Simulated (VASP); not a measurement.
# KRb2BiF6 (Fm-3m) in VASP: further runs, part 2 of 2

VASP 6.6.1.

**3. Single point, r2SCAN**

This run uses another cell than the first one, of 20.52 Å³/atom.

POSCAR

```
KRb2BiF6
1.0
    0.0000000000      4.6817606100      4.6817606100
    4.6817606100      0.0000000000      4.6817606100
    4.6817606100      4.6817606100      0.0000000000
K Rb Bi F
1 2 1 6
Direct
    0.5000000000      0.5000000000      0.5000000000
    0.2500000000      0.2500000000      0.2500000000
    0.7500000000      0.7500000000      0.7500000000
    0.0000000000      0.0000000000      0.0000000000
    0.7616194743      0.2383805257      0.2383805257
    0.2383805257      0.7616194743      0.2383805257
    0.2383805257      0.7616194743      0.7616194743
    0.7616194743      0.2383805257      0.7616194743
    0.2383805257      0.2383805257      0.7616194743
    0.7616194743      0.7616194743      0.2383805257
```

INCAR.step1

```
PREC = Accurate ; ENCUT = 520
ISMEAR = -1 ; SIGMA = 0.02
LREAL = F ; LASPH = T
NELM = 80 ; NBANDS = 53
GGA = PE ; ALGO = Normal
EDIFF = 1E-4 ; LWAVE = T
LCHARG = F
```

INCAR.step2

```
PREC = Accurate ; ENCUT = 520
EDIFF = 1E-6 ; ISMEAR = -1
SIGMA = 0.02 ; LREAL = F
LASPH = T ; NELM = 80
ALGO = Normal ; ISIF = 2
LWAVE = F ; LCHARG = F
METAGGA = R2SCAN ; LMIXTAU = T
NBANDS = 53 ; ISTART = 1
```

KPOINTS

```
regular mesh
0
Gamma
  6 6 6
```

Potentials or basis: VASP PAW PBE potentials, release 64 (K_sv, Rb_sv, Bi_d, F).

Command:

```
> cat potpaw_PBE.64/K_sv/POTCAR potpaw_PBE.64/Rb_sv/POTCAR potpaw_PBE.64/Bi_d/POTCAR potpaw_PBE.64/F/POTCAR > POTCAR
> cp INCAR.step1 INCAR
> mpirun -np 1 vasp_std > vasp.out
> cp INCAR.step2 INCAR
> mpirun -np 1 vasp_std > vasp.out
```

Run time: 14 min. Hardware: 1 thread of Intel Xeon Platinum 8259CL at 2.50GHz (Skylake/Cascade Lake), shared host; peak memory 0.49 GiB.

It converged, with:

```
Free energy            : -138.8489 eV
Pressure               : 1.6 GPa
Largest force          : 0.050 eV/Å
Band gap on the k mesh : 5.31 eV (least direct gap 5.37 eV)
```

Forces on the atoms (eV/Å):
```
K    0.000  0.000  0.000
Rb   0.000  0.000  0.000
Rb   0.000  0.000  0.000
Bi   0.000  0.000  0.000
F    0.050  0.000  0.000
F    0.000  0.050  0.000
F   -0.050  0.000  0.000
F    0.000 -0.050  0.000
F    0.000  0.000  0.050
F    0.000  0.000 -0.050
```

Levels at points of the mesh, in eV from the valence-band top:
| k point | band 39 | band 40 | band 41 | band 42 | band 43 | band 44 | band 45 | band 46 |
| --- | --- | --- | --- | --- | --- | --- | --- | --- |
| (0.00, 0.00, 0.00) | -2.35 | -2.35 | -2.35 | -0.46 | 5.42 | 5.85 | 5.85 | 5.85 |
| (0.50, 0.00, 0.00) | -2.47 | -2.47 | -2.45 | 0.00 | 5.37 | 6.06 | 6.06 | 7.09 |
| (0.50, 0.50, 0.00) | -2.65 | -2.65 | -2.36 | -0.26 | 5.60 | 6.27 | 6.27 | 7.72 |

Caveat: the PAW data sets were made with another functional, which shifts forces and pressure a little; spin-orbit coupling is left out, which moves the levels of the heavy elements.

**4. Single point, r2SCAN**

This run uses another cell than the first one, of 20.95 Å³/atom.

POSCAR

```
KRb2BiF6
1.0
    0.0000000000      4.7140496300      4.7140496300
    4.7140496300      0.0000000000      4.7140496300
    4.7140496300      4.7140496300      0.0000000000
K Rb Bi F
1 2 1 6
Direct
    0.5000000000      0.5000000000      0.5000000000
    0.2500000000      0.2500000000      0.2500000000
    0.7500000000      0.7500000000      0.7500000000
    0.0000000000      0.0000000000      0.0000000000
    0.7624833118      0.2375166882      0.2375166882
    0.2375166882      0.7624833118      0.2375166882
    0.2375166882      0.7624833118      0.7624833118
    0.7624833118      0.2375166882      0.7624833118
    0.2375166882      0.2375166882      0.7624833118
    0.7624833118      0.7624833118      0.2375166882
```

INCAR.step1

```
SYSTEM = KRb2BiF6
PREC = Accurate
ENCUT = 520
ISMEAR = -1
SIGMA = 0.02
LREAL = .False.
LASPH = .True.
NELM = 100
NBANDS = 53
GGA = PE
ALGO = Normal
EDIFF = 1E-4
LWAVE = .True.
LCHARG = .False.
```

INCAR.step2

```
SYSTEM = KRb2BiF6
PREC = Accurate
ENCUT = 520
EDIFF = 1E-6
ISMEAR = -1
SIGMA = 0.02
LREAL = .False.
LASPH = .True.
NELM = 100
ALGO = Normal
ISIF = 2
LWAVE = .False.
LCHARG = .False.
METAGGA = R2SCAN
LMIXTAU = .True.
NBANDS = 53
ISTART = 1
```

KPOINTS

```
Automatic mesh
0
Gamma
  6 6 6
  0 0 0
```

Potentials or basis: VASP PAW PBE potentials, release 64 (K_sv, Rb_sv, Bi_d, F).

Command:

```
> cat potpaw_PBE.64/K_sv/POTCAR potpaw_PBE.64/Rb_sv/POTCAR potpaw_PBE.64/Bi_d/POTCAR potpaw_PBE.64/F/POTCAR > POTCAR
> cp INCAR.step1 INCAR
> mpirun -np 1 vasp_std > vasp.out
> cp INCAR.step2 INCAR
> mpirun -np 1 vasp_std > vasp.out
```

OUTCAR:

```text
SYSTEM = KRb2BiF6
   PREC = Accurate
   ENCUT = 520
   EDIFF = 1E-6
   ISMEAR = -1
   LREAL = .False.
   LASPH = .True.
   NELM = 100
   ISIF = 2
   METAGGA = R2SCAN
   ISTART = 1

 ion  position               nearest neighbor table
   1  0.500  0.500  0.500-   5 2.47   6 2.47   7 2.47   8 2.47   9 2.47  10 2.47   2 4.08   2 4.08
                             2 4.08   3 4.08   2 4.08   3 4.08   3 4.08   3 4.08
   2  0.250  0.250  0.250-   5 3.34   8 3.34   6 3.34   7 3.34   7 3.34   8 3.34   5 3.34   6 3.34
                             9 3.34  10 3.34  10 3.34   9 3.34   1 4.08   4 4.08   4 4.08   4 4.08
[... 1113 lines left out ...]

 VOLUME and BASIS-vectors are now :
 -----------------------------------------------------------------------------
  energy-cutoff  :      520.00
  volume of cell :      209.51
      direct lattice vectors                 reciprocal lattice vectors
     0.000000000  4.714049630  4.714049630    -0.106065918  0.106065918  0.106065918
     4.714049630  0.000000000  4.714049630     0.106065918 -0.106065918  0.106065918
     4.714049630  4.714049630  0.000000000     0.106065918  0.106065918 -0.106065918

 POSITION                                       TOTAL-FORCE (eV/Angst)
 -----------------------------------------------------------------------------------
      4.71405      4.71405      4.71405        -0.000000     -0.000000     -0.000000
      2.35702      2.35702      2.35702        -0.000000     -0.000000     -0.000000
      7.07107      7.07107      7.07107        -0.000000     -0.000000     -0.000000
      0.00000      0.00000      0.00000        -0.000000     -0.000000     -0.000000
      2.23933      4.71405      4.71405         0.047221     -0.000000     -0.000000
      4.71405      2.23933      4.71405        -0.000000      0.047221     -0.000000
      7.18877      4.71405      4.71405        -0.047221     -0.000000     -0.000000
      4.71405      7.18877      4.71405        -0.000000     -0.047221     -0.000000
      4.71405      4.71405      2.23933        -0.000000     -0.000000      0.047221
      4.71405      4.71405      7.18877        -0.000000     -0.000000     -0.047221
 -----------------------------------------------------------------------------------
    total drift:                               -0.000000     -0.000000      0.000000

  FREE ENERGIE OF THE ION-ELECTRON SYSTEM (eV)
  ---------------------------------------------------
  free  energy   TOTEN  =      -138.8836477714 eV

  energy  without entropy=     -138.8836477714  energy(sigma->0) =     -138.88364777
```

OSZICAR.step1:

```text
N       E                     dE             d eps       ncg     rms          rms(c)
DAV:   1     0.838070348088E+03    0.83807E+03   -0.42817E+04  1696   0.156E+03
DAV:   2     0.373856176179E+02   -0.80068E+03   -0.77060E+03  2025   0.417E+02
DAV:   3    -0.450097553318E+02   -0.82395E+02   -0.81832E+02  1842   0.149E+02
DAV:   4    -0.504538789661E+02   -0.54441E+01   -0.54285E+01  2800   0.318E+01
DAV:   5    -0.505722121715E+02   -0.11833E+00   -0.11826E+00  2496   0.439E+00    0.148E+01
DAV:   6    -0.440443097690E+02    0.65279E+01   -0.25115E+01  2524   0.287E+01    0.691E+00
DAV:   7    -0.439855775472E+02    0.58732E-01   -0.17226E+00  2232   0.589E+00    0.370E+00
DAV:   8    -0.438986806962E+02    0.86897E-01   -0.29215E-01  2200   0.349E+00    0.626E-01
DAV:   9    -0.438971716493E+02    0.15090E-02   -0.59834E-02  2648   0.129E+00    0.376E-01
DAV:  10    -0.438985557369E+02   -0.13841E-02   -0.96347E-03  2416   0.705E-01    0.688E-02
DAV:  11    -0.438986447556E+02   -0.89019E-04   -0.11241E-03  2400   0.165E-01    0.369E-02
DAV:  12    -0.438986668861E+02   -0.22130E-04   -0.87575E-05  1368   0.528E-02
   1 F= -.43898667E+02 E0= -.43898667E+02  d E =-.107561E-12
```

Wall time 16 min (1 thread of Intel Xeon Platinum 8259CL at 2.50GHz (Skylake/Cascade Lake), shared host); peak memory 0.46 GiB.

Results:

```yaml
Free_energy: -138.8836 eV
Pressure: 0.8 GPa
Largest_force: 0.047 eV/Å
Band_gap_on_the_k_mesh: 5.30 eV (least direct gap 5.36 eV)
```

Forces in eV/Å, atoms in the order of the input:
```
K    0.000  0.000  0.000
Rb   0.000  0.000  0.000
Rb   0.000  0.000  0.000
Bi   0.000  0.000  0.000
F    0.047  0.000  0.000
F    0.000  0.047  0.000
F   -0.047  0.000  0.000
F    0.000 -0.047  0.000
F    0.000  0.000  0.047
F    0.000  0.000 -0.047
```

Levels at points of the mesh, in eV from the valence-band top:
```tsv
k point	band 39	band 40	band 41	band 42	band 43	band 44	band 45	band 46
(0.00, 0.00, 0.00)	-2.27	-2.27	-2.27	-0.44	5.41	5.86	5.86	5.86
(0.50, 0.00, 0.00)	-2.38	-2.38	-2.36	0.00	5.36	6.07	6.07	7.05
(0.50, 0.50, 0.00)	-2.55	-2.55	-2.27	-0.24	5.60	6.25	6.25	7.70
```

Caveat: the PAW data sets were made with another functional, which shifts forces and pressure a little; spin-orbit coupling is left out, which moves the levels of the heavy elements. A k mesh can miss the band edges.

**5. Overview**

```tsv
cell	gap on the mesh (eV)	pressure (GPa)	largest force (eV/Å)
a = 6.575 Å, angles 60.0°, 10 atoms, atomic positions A	5.31	2.5	0.05
a = 6.621 Å, angles 60.0°, 10 atoms, atomic positions B	5.31	1.6	0.05
a = 6.667 Å, angles 60.0°, 10 atoms, atomic positions C	5.30	0.8	0.05
```

Alike in all rows: task single point; level r2SCAN; potentials or basis VASP PAW PBE potentials, release 64 (K_sv, Rb_sv, Bi_d, F); no spin polarisation; k mesh 6 × 6 × 6; cutoff (eV) 520; smearing fermi-dirac 0.02 eV.

Caveats: the PAW data sets were made with another functional, which shifts forces and pressure a little; spin-orbit coupling is left out, which moves the levels of the heavy elements.

Total energies depend on the potentials used, so only differences within one code and one set of settings carry meaning.
